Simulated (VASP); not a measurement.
# RbLuS2 in VASP: notebook, part 2 of 2

VASP 6.6.1. The steps go on from the part before.

**3. Single point, PBEsol (z stretched by +0.5 %, x and y held)**

INCAR

```
PREC = Accurate
ENCUT = 520
EDIFF = 1E-6
ISMEAR = 0
SIGMA = 0.01
LREAL = F
LASPH = T
NELM = 80
ALGO = Normal
ISIF = 2
LWAVE = F
LCHARG = T
GGA = PS
LELF = T
LVHAR = T
NBANDS = 31
```

KPOINTS

```
regular mesh
0
Gamma
  6 6 6
```

POSCAR

```
RbLuS2
1.0
    1.9673889618      1.1358725467      7.5770496119
   -1.9673889618      1.1358725467      7.5770496119
    0.0000000000     -2.2717450934      7.5770496119
Rb Lu S
1 1 2
Direct
    0.0000000000      0.0000000000      0.0000000000
    0.5000000000      0.5000000000      0.5000000000
    0.2300988560      0.2300988560      0.2300988560
    0.7699011440      0.7699011440      0.7699011440
```

Potentials or basis: VASP PAW PBE potentials, release 64 (Rb_sv, Lu, S).

Command:

```sh
$ cat potpaw_PBE.64/Rb_sv/POTCAR potpaw_PBE.64/Lu/POTCAR potpaw_PBE.64/S/POTCAR > POTCAR
$ mpirun -np 1 vasp_std > vasp.out
```

OUTCAR:

```text
PREC = Accurate
   ENCUT = 520
   EDIFF = 1E-6
   ISMEAR = 0
   LREAL = F
   LASPH = T
   NELM = 80
   ISIF = 2
   GGA = PS

 ion  position               nearest neighbor table
   1  0.000  0.000  0.000-   4 3.27   4 3.27   3 3.27   3 3.27   4 3.27   3 3.27   2 4.42   2 4.42
                             2 4.42   2 4.42   2 4.42   2 4.42
   2  0.500  0.500  0.500-   3 2.69   3 2.69   4 2.69   4 2.69   3 2.69   4 2.69   1 4.42   1 4.42
                             1 4.42   1 4.42   1 4.42   1 4.42
   3  0.230  0.230  0.230-   2 2.69   2 2.69   2 2.69   1 3.27   1 3.27   1 3.27
   4  0.770  0.770  0.770-   2 2.69   2 2.69   2 2.69   1 3.27   1 3.27   1 3.27

  LATTYP: Found a trigonal (rhomboedric) cell.
 ALAT       =     7.9102785406
 COS(alpha) =     0.8762837055

  Lattice vectors:

 A1 = (   1.9673889618,   1.1358725467,   7.5770496119)
 A2 = (  -1.9673889618,   1.1358725467,   7.5770496119)
 A3 = (   0.0000000000,  -2.2717450934,   7.5770496119)

Analysis of symmetry for initial positions (statically):
=====================================================================
 Subroutine PRICEL returns:
 Original cell was already a primitive cell.

[... 169 lines left out ...]
  free energy    TOTEN  =       -22.12080017 eV

  energy without entropy =      -22.12080017  energy(sigma->0) =      -22.12080017

 E-fermi :   1.9971     XC(G=0):  -9.5635

 val. band max:        1.9322597148   @ k =   0.0000   0.0000   0.0000
 cond. band min:       4.0052872996   @ k =   0.5000   0.5000  -0.0000
 fundamental gap:      2.0730275848
 Fermi energy:         1.9971325438

 k-point     1 :       0.0000    0.0000    0.0000
  band No.  band energies     occupation
      1     -53.0047      2.00000
      2     -24.0876      2.00000
      3     -23.7490      2.00000
      4     -23.6331      2.00000
      5     -23.6331      2.00000
      6      -9.9116      2.00000
[... 805 lines left out ...]
     30       8.7786      0.00000
     31       8.9550      0.00000

 [... further k-points ...]
[... 5 lines left out ...]
  --------------------------------------------------------------------------------------
  -------------------------------------------------------------------------------------
  Total        0.0148032      0.0148032     -0.1591125      0.0000000     -0.0000000      0.0000000
  in kB        0.2334501      0.2334501     -2.5092485      0.0000000     -0.0000000      0.0000000
  external PRESSURE =      -0.6807828 kB  Pullay stress =       0.0000000 kB

 VOLUME and BASIS-vectors are now :
 -----------------------------------------------------------------------------
  energy-cutoff  :      520.00
  volume of cell :      101.59
      direct lattice vectors                 reciprocal lattice vectors
     1.967388962  1.135872547  7.577049612     0.254143949  0.146730077  0.043992497
    -1.967388962  1.135872547  7.577049612    -0.254143949  0.146730077  0.043992497
     0.000000000 -2.271745093  7.577049612     0.000000000 -0.293460155  0.043992497

 POSITION                                       TOTAL-FORCE (eV/Angst)
 -----------------------------------------------------------------------------------
      0.00000      0.00000      0.00000        -0.000000     -0.000000      0.000000
      0.00000      0.00000     11.36557         0.000000      0.000000      0.000000
      0.00000      0.00000      5.23041        -0.000000     -0.000000      0.021949
      0.00000      0.00000     17.50074        -0.000000     -0.000000     -0.021949
 -----------------------------------------------------------------------------------
    total drift:                               -0.000000     -0.000000     -0.000000

  FREE ENERGIE OF THE ION-ELECTRON SYSTEM (eV)
  ---------------------------------------------------
  free  energy   TOTEN  =       -22.1208001724 eV

  energy  without entropy=      -22.1208001724  energy(sigma->0) =      -22.12080017
```

OSZICAR:

```text
N       E                     dE             d eps       ncg     rms          rms(c)
DAV:   1     0.330188397016E+03    0.33019E+03   -0.19463E+04  2896   0.392E+03
DAV:   2     0.196727982295E+02   -0.31052E+03   -0.28991E+03  2503   0.639E+02
DAV:   3    -0.200819838283E+02   -0.39755E+02   -0.39137E+02  2662   0.122E+02
DAV:   4    -0.231190525152E+02   -0.30371E+01   -0.30205E+01  3378   0.316E+01
DAV:   5    -0.232072942269E+02   -0.88242E-01   -0.88152E-01  2854   0.400E+00    0.857E+00
DAV:   6    -0.221550244838E+02    0.10523E+01   -0.17218E+00  3366   0.580E+01    0.567E+00
DAV:   7    -0.221350702466E+02    0.19954E-01   -0.21476E+00  2677   0.648E+00    0.289E+00
DAV:   8    -0.221200675855E+02    0.15003E-01   -0.24132E-01  2760   0.568E+00    0.109E+00
DAV:   9    -0.221202593764E+02   -0.19179E-03   -0.22878E-02  2902   0.195E+00    0.375E-01
DAV:  10    -0.221202514751E+02    0.79013E-05   -0.45643E-03  3403   0.697E-01    0.231E-01
DAV:  11    -0.221207740126E+02   -0.52254E-03   -0.11371E-03  2574   0.257E-01    0.747E-02
DAV:  12    -0.221207920327E+02   -0.18020E-04   -0.18979E-04  2858   0.146E-01    0.222E-02
DAV:  13    -0.221208015500E+02   -0.95173E-05   -0.10231E-04  2816   0.852E-02    0.126E-02
DAV:  14    -0.221208004098E+02    0.11402E-05   -0.23985E-05  2875   0.430E-02    0.881E-03
DAV:  15    -0.221208001724E+02    0.23739E-06   -0.31301E-06  2329   0.137E-02
   1 F= -.22120800E+02 E0= -.22120800E+02  d E =-.275923E-22
```

stdout:

```text
POSCAR found type information on POSCAR RbLuS
 POSCAR found :  3 types and       4 ions
 scaLAPACK will be used
 -----------------------------------------------------------------------------
|                                                                             |
|                                                                             |
|     You enforced a specific xc type in the INCAR file but a different       |
|     I HOPE YOU KNOW WHAT YOU ARE DOING!                                     |
|                                                                             |
 -----------------------------------------------------------------------------

 LDA part: xc-table for (Slater+PW92), standard interpolation
 POSCAR, INCAR and KPOINTS ok, starting setup
 FFT: planning ... GRIDC
 FFT: planning ... GRID_SOFT
 FFT: planning ... GRID
 WAVECAR not read
 entering main loop
```

Wall time 4.3 min (1 thread of Intel Xeon 6975P-C (Granite Rapids), shared host); peak memory 0.54 GiB.

Results:

| Property | Result |
| --- | --- |
| Free energy | -22.1208 eV |
| Pressure | -0.1 GPa |
| Largest force | 0.022 eV/Å |
| Band gap on the k mesh | 2.07 eV, indirect (least direct gap 2.92 eV) |

Forces on the atoms (eV/Å):
```
Rb   0.000  0.000  0.000
Lu   0.000  0.000  0.000
S    0.000  0.000  0.022
S    0.000  0.000 -0.022
```

Stress tensor (GPa, compression positive):
```
 0.02  0.00  0.00
 0.00  0.02  0.00
 0.00  0.00 -0.25
```

Caveat: the cell differs from its parent crystal (z stretched by +0.5 %, x and y held); the PAW data sets were made with another functional, which shifts forces and pressure a little; spin-orbit coupling is left out, which moves the levels of the heavy elements. A k mesh can miss the band edges.

**4. Single point, PBEsol**

This run uses another cell than the first one, of 25.65 Å³/atom, 1.015 times its volume.

INCAR

```
SYSTEM = RbLuS2
PREC = Accurate
ENCUT = 520
EDIFF = 1E-6
ISMEAR = 0
SIGMA = 0.01
LREAL = .FALSE.
LASPH = .TRUE.
NELM = 100
ALGO = Normal
ISIF = 2
LWAVE = .FALSE.
LCHARG = .FALSE.
GGA = PS
NBANDS = 31
```

KPOINTS

```
regular mesh
0
G
  6 6 6
  0 0 0
```

POSCAR

```
RbLuS2
1.0
    1.9772259066      1.1415519094      7.5770496119
   -1.9772259066      1.1415519094      7.5770496119
    0.0000000000     -2.2831038188      7.5770496119
Rb Lu S
1 1 2
Direct
    0.0000000000      0.0000000000      0.0000000000
    0.5000000000      0.5000000000      0.5000000000
    0.2298624717      0.2298624717      0.2298624717
    0.7701375283      0.7701375283      0.7701375283
```

Command:

```sh
$ cat potpaw_PBE.64/Rb_sv/POTCAR potpaw_PBE.64/Lu/POTCAR potpaw_PBE.64/S/POTCAR > POTCAR
$ mpirun -np 1 vasp_std > vasp.out
```

Wall time 4.1 min (1 thread of Intel Xeon 6975P-C (Granite Rapids), shared host); peak memory 0.56 GiB.

It converged, with:

| Quantity | Value |
| --- | --- |
| Free energy | -22.1191 eV |
| Pressure | -0.5 GPa |
| Largest force | 0.021 eV/Å |
| Band gap on the k mesh | 2.11 eV, indirect (least direct gap 2.94 eV) |

Forces on the atoms (eV/Å):
```
Rb   0.000  0.000  0.000
Lu   0.000  0.000  0.000
S    0.000  0.000  0.021
S    0.000  0.000 -0.021
```

Levels at points of the mesh, in eV from the valence-band top:
| k point | band 20 | band 21 | band 22 | band 23 | band 24 | band 25 | band 26 | band 27 |
| --- | --- | --- | --- | --- | --- | --- | --- | --- |
| (0.00, 0.00, 0.00) | -1.79 | -0.28 | 0.00 | 0.00 | 3.06 | 3.61 | 3.64 | 3.64 |
| (0.50, 0.00, 0.00) | -1.52 | -1.43 | -1.30 | -0.97 | 2.63 | 4.11 | 5.20 | 5.68 |
| (0.50, 0.50, 0.00) | -1.77 | -1.62 | -0.84 | -0.83 | 2.11 | 4.57 | 5.57 | 5.60 |
| (0.50, 0.50, 0.50) | -1.75 | -1.14 | -0.10 | -0.10 | 3.68 | 3.71 | 3.71 | 3.93 |

Caveat: the PAW data sets were made with another functional, which shifts forces and pressure a little; spin-orbit coupling is left out, which moves the levels of the heavy elements. A k mesh can miss the band edges.

**5. Single point, PBEsol (equal xy, yz and zx engineering shears of -0.5 %)**

INCAR

```
SYSTEM = RbLuS2
PREC = Accurate ; ENCUT = 520
EDIFF = 1E-7 ; ISMEAR = 0
SIGMA = 0.01 ; LREAL = .False.
LASPH = .True. ; NELM = 60
ALGO = Normal ; ISIF = 2
LWAVE = .False. ; LCHARG = .True.
GGA = PS ; LELF = .True.
LVHAR = .True. ; NBANDS = 31
```

KPOINTS

```
regular mesh
0
Gamma
  6 6 6
  0 0 0
```

POSCAR

```
RbLuS2
1.0
    1.9457008983      1.1121056922      7.5315946939
   -1.9890770253      1.1219426370      7.5414316387
   -0.0131690194     -2.2905934755      7.5450322104
Rb Lu S
1 1 2
Direct
    0.0000000000      0.0000000000      0.0000000000
    0.5000000000      0.5000000000      0.5000000000
    0.2325301071      0.2293788503      0.2288029781
    0.7674698929      0.7706211497      0.7711970219
```

Potentials or basis: VASP PAW PBE potentials, release 64 (Rb_sv, Lu, S).

Command:

```sh
$ cat potpaw_PBE.64/Rb_sv/POTCAR potpaw_PBE.64/Lu/POTCAR potpaw_PBE.64/S/POTCAR > POTCAR
$ mpirun -np 1 vasp_std > vasp.out
```

OUTCAR:

```text
SYSTEM = RbLuS2
   PREC = Accurate
   ENCUT = 520
   EDIFF = 1E-7
   ISMEAR = 0
   LREAL = .False.
   LASPH = .True.
   NELM = 60
   ISIF = 2
   GGA = PS

 ion  position               nearest neighbor table
   1  0.000  0.000  0.000-   4 3.24   3 3.24   3 3.26   4 3.26   4 3.27   3 3.27   2 4.39   2 4.39
                             2 4.40   2 4.40   2 4.41   2 4.41
   2  0.500  0.500  0.500-   3 2.68   4 2.68   4 2.69   3 2.69   4 2.69   3 2.69   1 4.39   1 4.39
                             1 4.40   1 4.40   1 4.41   1 4.41
   3  0.233  0.229  0.229-   2 2.68   2 2.69   2 2.69   1 3.24   1 3.26   1 3.27
   4  0.767  0.771  0.771-   2 2.68   2 2.69   2 2.69   1 3.24   1 3.26   1 3.27

[... 1023 lines left out ...]
  -------------------------------------------------------------------------------------
  Total        0.1225345      0.0502731      0.1195719      0.1479147      0.0976445      0.1361188
  in kB        1.9421014      0.7968005      1.8951461      2.3443627      1.5476087      2.1574048
  external PRESSURE =       1.5446826 kB  Pullay stress =       0.0000000 kB

 VOLUME and BASIS-vectors are now :
 -----------------------------------------------------------------------------
  energy-cutoff  :      520.00
  volume of cell :      101.09
      direct lattice vectors                 reciprocal lattice vectors
     1.945700898  1.112105692  7.531594694     0.254625693  0.147479686  0.045217723
    -1.989077025  1.121942637  7.541431639    -0.253668575  0.146205765  0.043943803
    -0.013169019 -2.290593476  7.545032210    -0.000624689 -0.293353023  0.043477515

 POSITION                                       TOTAL-FORCE (eV/Angst)
 -----------------------------------------------------------------------------------
      0.00000      0.00000      0.00000         0.000000      0.000000      0.000000
     -0.02827     -0.02827     11.30903         0.000000     -0.000000      0.000000
     -0.00683     -0.00815      5.20749         0.000356      0.000041      0.022261
     -0.04971     -0.04840     17.41057        -0.000356     -0.000041     -0.022261
 -----------------------------------------------------------------------------------
    total drift:                               -0.000000      0.000000      0.000000

  FREE ENERGIE OF THE ION-ELECTRON SYSTEM (eV)
  ---------------------------------------------------
  free  energy   TOTEN  =       -22.1199529007 eV

  energy  without entropy=      -22.1199529007  energy(sigma->0) =      -22.11995290
```

Wall time 15 min (1 thread of Intel Xeon 6975P-C (Granite Rapids), shared host); peak memory 0.75 GiB.

Results:

* Free energy: -22.1200 eV
* Pressure: 0.2 GPa
* Largest force: 0.022 eV/Å
* Band gap on the k mesh: 2.06 eV, indirect (least direct gap 2.90 eV)

Forces on the atoms (eV/Å):
```
Rb   0.000  0.000  0.000
Lu   0.000  0.000  0.000
S    0.000  0.000  0.022
S    0.000  0.000 -0.022
```

Levels at points of the mesh, in eV from the valence-band top:
| k point | band 20 | band 21 | band 22 | band 23 | band 24 | band 25 | band 26 | band 27 |
| --- | --- | --- | --- | --- | --- | --- | --- | --- |
| (0.00, 0.00, 0.00) | -1.82 | -0.30 | -0.02 | 0.00 | 3.08 | 3.60 | 3.63 | 3.64 |
| (0.50, 0.00, 0.00) | -1.56 | -1.47 | -1.34 | -1.00 | 2.58 | 4.07 | 5.25 | 5.72 |
| (0.00, 0.50, 0.00) | -1.54 | -1.47 | -1.34 | -0.97 | 2.59 | 4.10 | 5.24 | 5.71 |
| (0.50, 0.50, 0.00) | -1.83 | -1.67 | -0.86 | -0.85 | 2.06 | 4.61 | 5.59 | 5.62 |
| (0.00, 0.00, 0.50) | -1.56 | -1.48 | -1.34 | -0.99 | 2.59 | 4.10 | 5.24 | 5.71 |
| (0.50, 0.00, 0.50) | -1.83 | -1.65 | -0.86 | -0.84 | 2.06 | 4.61 | 5.59 | 5.62 |
| (0.00, 0.50, 0.50) | -1.84 | -1.67 | -0.87 | -0.86 | 2.06 | 4.61 | 5.58 | 5.63 |
| (0.50, 0.50, 0.50) | -1.77 | -1.18 | -0.13 | -0.11 | 3.67 | 3.69 | 3.71 | 3.95 |

Caveat: the cell differs from its parent crystal (equal xy, yz and zx engineering shears of -0.5 %); the PAW data sets were made with another functional, which shifts forces and pressure a little; spin-orbit coupling is left out, which moves the levels of the heavy elements. A k mesh can miss the band edges.

**6. Overview**

| cell | gap on the mesh (eV) | pressure (GPa) | largest force (eV/Å) |
| --- | --- | --- | --- |
| a = 7.874 Å, angles 28.9°, 4 atoms | 2.07 | 0.1 | 0.02 |
| a = 7.910 Å, angles 28.8°, 4 atoms | 2.07 | -0.1 | 0.02 |
| a = 7.914 Å, angles 28.9°, 4 atoms | 2.11 | -0.5 | 0.02 |
| a = 7.858, b = 7.880, c = 7.885 Å, angles 29.0, 28.9, 29.0°, 4 atoms | 2.06 | 0.2 | 0.02 |

Alike in all rows: task single point; level PBEsol; potentials or basis VASP PAW PBE potentials, release 64 (Rb_sv, Lu, S); no spin polarisation; k mesh 6 × 6 × 6; cutoff (eV) 520; smearing gaussian 0.01 eV.

Caveats: the PAW data sets were made with another functional, which shifts forces and pressure a little; spin-orbit coupling is left out, which moves the levels of the heavy elements.

Absolute energies hang on the potentials; compare differences alone.
